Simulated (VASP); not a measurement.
# NbPtO3 (Pm-3m) in VASP: single point with PBE

Aim: the single point of NbPtO3 with PBE.

Everything below comes from runs of VASP 6.6.1. Logs are shortened: lines on timing, memory, paths and dates and some standing lists are left out, and cuts for length are marked.

### Step 1. The cell of the first run

The structure is cubic, space group Pm-3m (No. 221). Conventional cell: a = 3.987 Å, b = 3.987 Å, c = 3.987 Å, α = 90.00°, β = 90.00°, γ = 90.00°. Nb (site symmetry m-3m) is surrounded by 12 O at 2.82 Å. Pt (site symmetry m-3m) is surrounded by 6 O at 1.99 Å. Around O (site symmetry 4/mmm) lie 2 Pt at 1.99 Å.

The cell was built by a generator and needn't be a form met in nature.

### Step 2. Single point, PBE, collinear spin, typed start (species swapped into the Ca3BiN type (Pm-3m, No. 221))

The input, INCAR:

```
SYSTEM = NbPtO3
PREC = Accurate
ENCUT = 520
EDIFF = 1E-6
ISMEAR = 0
SIGMA = 0.1
LREAL = .False.
LASPH = .True.
NELM = 150
ALGO = Fast
ISIF = 2
LWAVE = .False.
LCHARG = .False.
ISPIN = 2
MAGMOM = 2.01 -0.18 0 0 0
LORBIT = 11
LMAXMIX = 4
GGA = PE
NBANDS = 32
```

The input, KPOINTS:

```
Automatic mesh
0
Gamma
  10 10 10
  0 0 0
```

The input, POSCAR:

```
NbPtO3
1.0
    3.9874851887      0.0000000000      0.0000000000
    0.0000000000      3.9874851887      0.0000000000
    0.0000000000      0.0000000000      3.9874851887
Nb Pt O
1 1 3
Direct
    0.0000000000      0.0000000000      0.0000000000
    0.5000000000      0.5000000000      0.5000000000
    0.5000000000      0.0000000000      0.5000000000
    0.0000000000      0.5000000000      0.5000000000
    0.5000000000      0.5000000000      0.0000000000
```

Potentials or basis: VASP PAW PBE potentials, release 64 (Nb_sv, Pt, O).

The run is started by

```
$ cat potpaw_PBE.64/Nb_sv/POTCAR potpaw_PBE.64/Pt/POTCAR potpaw_PBE.64/O/POTCAR > POTCAR
$ mpirun -np 1 vasp_std > vasp.out
```

OUTCAR:

```text
SYSTEM = NbPtO3
   PREC = Accurate
   ENCUT = 520
   EDIFF = 1E-6
   ISMEAR = 0
   LREAL = .False.
   LASPH = .True.
   NELM = 150
   ISIF = 2
   ISPIN = 2
   LORBIT = 11
   GGA = PE

 ion  position               nearest neighbor table
   1  0.000  0.000  0.000-
   2  0.500  0.500  0.500-   3 1.99   4 1.99   5 1.99   5 1.99   3 1.99   4 1.99
   3  0.500  0.000  0.500-   2 1.99   2 1.99
   4  0.000  0.500  0.500-   2 1.99   2 1.99
   5  0.500  0.500  0.000-   2 1.99   2 1.99

  LATTYP: Found a simple cubic cell.
 ALAT       =     3.9874851887

  Lattice vectors:

 A1 = (   3.9874851887,   0.0000000000,   0.0000000000)
 A2 = (   0.0000000000,   3.9874851887,   0.0000000000)
 A3 = (   0.0000000000,   0.0000000000,   3.9874851887)

Analysis of symmetry for initial positions (statically):
=====================================================================
 Subroutine PRICEL returns:
 Original cell was already a primitive cell.

 Routine SETGRP: Setting up the symmetry group for a
 simple cubic supercell.

 Subroutine GETGRP returns: Found 48 space group operations
 (whereof 48 operations were pure point group operations)
 out of a pool of 48 trial point group operations.

The static configuration has the point symmetry O_h .

Analysis of symmetry for dynamics (positions and initial velocities):
=====================================================================
 Subroutine PRICEL returns:
 Original cell was already a primitive cell.

 Routine SETGRP: Setting up the symmetry group for a
 simple cubic supercell.

 Subroutine GETGRP returns: Found 48 space group operations
 (whereof 48 operations were pure point group operations)
 out of a pool of 48 trial point group operations.

The dynamic configuration has the point symmetry O_h .

Analysis of structural, dynamic, and magnetic symmetry:
=====================================================================
 Subroutine PRICEL returns:
 Original cell was already a primitive cell.

 Routine SETGRP: Setting up the symmetry group for a
 simple cubic supercell.

 Subroutine GETGRP returns: Found 48 space group operations
 (whereof 48 operations were pure point group operations)
 out of a pool of 48 trial point group operations.

The overall configuration has the point symmetry O_h .

[... 126 lines left out ...]
  Fermi-wavevector in a.u.,A,eV,Ry     =   1.415697  2.675280 27.268776  2.004199
  Thomas-Fermi vector in A             =   2.537109
   LORBIT       =     11    0 simple, 1 ext, 2 COOP (PROOUT), +10 PAW based schemes
   GGA     = PE    functional components
   LHFCALC =     F    Hartree Fock is set to
   AEXX    =    0.0000 exact exchange contribution
   IVDW    =     0    specifies the selected vdW correction
   LEPSILON=     F    determine dielectric tensor
   LRPA    =     F    only Hartree local field effects (RPA)
 spin polarized calculation
 RMM-DIIS sequential band-by-band and
 Gauss-broadening in eV      SIGMA  =   0.10
  energy-cutoff  :      520.00
  volume of cell :       63.40
 maximum number of plane-waves:      1743
 NGX is ok and might be reduce to    30
   NGX = 15   NGY = 15   NGZ = 15

 number of electron      40.9999984 magnetization       2.1615354

 Free energy of the ion-electron system (eV)
  ---------------------------------------------------
  ext. energy  EPLUGINS =         0.00000000
  ---------------------------------------------------
  free energy    TOTEN  =       -31.04774955 eV

  energy without entropy =      -31.02723124  energy(sigma->0) =      -31.03749040

 E-fermi :   7.9065     XC(G=0): -11.5733

 val. band max:        7.9062993619   @ k =   0.4000   0.4000   0.0000
 cond. band min:       7.9118137383   @ k =   0.4000   0.0000   0.0000
 fundamental gap:      0.0055143764
 Fermi energy:         7.9064770001

 spin component 1

 k-point     1 :       0.0000    0.0000    0.0000
  band No.  band energies     occupation
      1     -49.0019      1.00000
      2     -25.0738      1.00000
      3     -25.0738      1.00000
      4     -25.0738      1.00000
      5     -12.4411      1.00000
      6     -11.3212      1.00000
[... 829 lines left out ...]
     31      17.9362      0.00000
     32      21.0351      0.00000

 [... further k-points ...]

 spin component 2

 k-point     1 :       0.0000    0.0000    0.0000
  band No.  band energies     occupation
      1     -47.6286      1.00000
      2     -23.5079      1.00000
      3     -23.5079      1.00000
      4     -23.5079      1.00000
      5     -12.5231      1.00000
      6     -11.4287      1.00000
[... 829 lines left out ...]
     31      18.7680      0.00000
     32      21.4748      0.00000

 [... further k-points ...]
[... 5 lines left out ...]
  --------------------------------------------------------------------------------------
  -------------------------------------------------------------------------------------
  Total        0.1582399      0.1582399      0.1582399     -0.0000000      0.0000000      0.0000000
  in kB        3.9987967      3.9987967      3.9987967     -0.0000000      0.0000000      0.0000000
  external PRESSURE =       3.9987967 kB  Pullay stress =       0.0000000 kB

 VOLUME and BASIS-vectors are now :
 -----------------------------------------------------------------------------
  energy-cutoff  :      520.00
  volume of cell :       63.40
      direct lattice vectors                 reciprocal lattice vectors
     3.987485189  0.000000000  0.000000000     0.250784631  0.000000000  0.000000000
     0.000000000  3.987485189  0.000000000     0.000000000  0.250784631  0.000000000
     0.000000000  0.000000000  3.987485189     0.000000000  0.000000000  0.250784631

 POSITION                                       TOTAL-FORCE (eV/Angst)
 -----------------------------------------------------------------------------------
      0.00000      0.00000      0.00000         0.000000      0.000000      0.000000
      1.99374      1.99374      1.99374         0.000000      0.000000      0.000000
      1.99374      0.00000      1.99374         0.000000      0.000000      0.000000
      0.00000      1.99374      1.99374         0.000000      0.000000      0.000000
      1.99374      1.99374      0.00000         0.000000      0.000000      0.000000
 -----------------------------------------------------------------------------------
    total drift:                                0.000000      0.000000     -0.000000

  FREE ENERGIE OF THE ION-ELECTRON SYSTEM (eV)
  ---------------------------------------------------
  free  energy   TOTEN  =       -31.0477495468 eV

  energy  without entropy=      -31.0272312434  energy(sigma->0) =      -31.03749040

 total charge

# of ion       s       p       d       tot
------------------------------------------
    1        2.061   5.912   2.349  10.322
    2        0.606   0.812   8.059   9.477
    3        1.576   3.367   0.000   4.943
    4        1.576   3.367   0.000   4.943
    5        1.576   3.367   0.000   4.943
--------------------------------------------------
tot          7.395  16.825  10.408  34.629

 magnetization (x)

# of ion       s       p       d       tot
------------------------------------------
    1        0.019   0.012   1.895   1.927
    2       -0.002   0.002  -0.077  -0.077
    3        0.009  -0.075   0.000  -0.067
    4        0.009  -0.075   0.000  -0.067
    5        0.009  -0.075   0.000  -0.067
--------------------------------------------------
tot          0.044  -0.212   1.818   1.650
```

stdout:

```text
POSCAR found type information on POSCAR NbPtO
 POSCAR found :  3 types and       5 ions
 scaLAPACK will be used
 LDA part: xc-table for (Slater+PW92), standard interpolation
 POSCAR, INCAR and KPOINTS ok, starting setup
 FFT: planning ... GRIDC
 FFT: planning ... GRID_SOFT
 FFT: planning ... GRID
 WAVECAR not read
 entering main loop
WARNING in EDDRMM: call to ZHEGV failed, returncode =   6  3     21
```

It took 4.4 min on 1 thread of Intel Xeon Platinum 8488C (Sapphire Rapids), shared host; peak memory 0.31 GiB.

What came out:

```
Free energy                                           : -31.0477 eV
Pressure                                              : 0.4 GPa
Band gap on the k mesh                                : none (metal or under the smearing width)
Net moment                                            : 2.16 μB per cell
Site moments                                          : Nb +1.93; Pt -0.08; O -0.07 μB
Valence electrons inside the program's atomic spheres : Nb 10.32; Pt 9.48; O 4.94
```

Levels at points of the mesh, in eV from the Fermi level:
Spin up:
| k point | band 20 | band 21 | band 22 | band 23 | band 24 | band 25 |
| --- | --- | --- | --- | --- | --- | --- |
| (0.00, 0.00, 0.00) | -1.64 | -1.64 | -1.24 | -1.24 | -0.28 | -0.28 |
| (0.50, 0.00, 0.00) | -0.89 | -0.56 | -0.51 | 0.13 | 0.75 | 0.75 |
| (0.50, 0.50, 0.00) | -0.58 | 0.01 | 0.43 | 0.49 | 0.82 | 0.82 |
| (0.50, 0.50, 0.50) | -0.50 | -0.50 | -0.50 | -0.03 | -0.03 | 2.81 |
Spin down:
| k point | band 17 | band 18 | band 19 | band 20 | band 21 | band 22 |
| --- | --- | --- | --- | --- | --- | --- |
| (0.00, 0.00, 0.00) | -3.42 | -3.42 | -3.42 | -1.42 | -1.42 | 0.16 |
| (0.50, 0.00, 0.00) | -3.71 | -1.40 | -1.00 | -1.00 | 1.18 | 1.22 |
| (0.50, 0.50, 0.00) | -1.16 | -1.16 | -0.99 | -0.23 | 1.29 | 1.75 |
| (0.50, 0.50, 0.50) | -0.55 | -0.55 | -0.55 | 0.85 | 0.85 | 0.85 |
